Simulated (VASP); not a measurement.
TaRu, 2 atoms in the cell. The structure is cubic, space group Pm-3m (No. 221). The conventional cell has a = 3.146 Å, b = 3.146 Å, c = 3.146 Å, α = 90.00°, β = 90.00°, γ = 90.00°. Ta (site symmetry m-3m) has 8 Ru at 2.72 Å as nearest neighbours. Ru (site symmetry m-3m) is surrounded by 8 Ta at 2.72 Å.  The cell isn't the ideal one: relaxed again under DFT PBE+D3(BJ), scalar-relativistic, plane waves, PAW.

- Program: VASP 6.6.1
- Task: single point
- Functional: PBE
- Dispersion: D3(BJ)
- Potentials or basis: VASP PAW PBE potentials, release 64 (Ta_pv, Ru_pv)
- Cutoff: 520 eV
- k mesh: 14 × 14 × 14
- Occupations: gaussian, width 0.1 eV
- Spin: no spin polarisation
- Dipole correction: no
- Further INCAR settings: ALGO = Fast; EDIFF = 1e-06; NBANDS = 20

Potentials or basis: VASP PAW PBE potentials, release 64 (Ta_pv, Ru_pv).

Command:

```bash
$ cat potpaw_PBE.64/Ta_pv/POTCAR potpaw_PBE.64/Ru_pv/POTCAR > POTCAR
$ mpirun -np 1 vasp_std > vasp.out
```

Hardware: 1 thread of Intel(R) Xeon(R) 6975P-C (Granite Rapids) (shared host).

Q: Estimate the wall time of this run.

A: Wall time 26 s on 1 thread of Intel(R) Xeon(R) 6975P-C (Granite Rapids) (shared host), peak memory 0.19 GiB. Counts: scf iterations 15, k points 120.
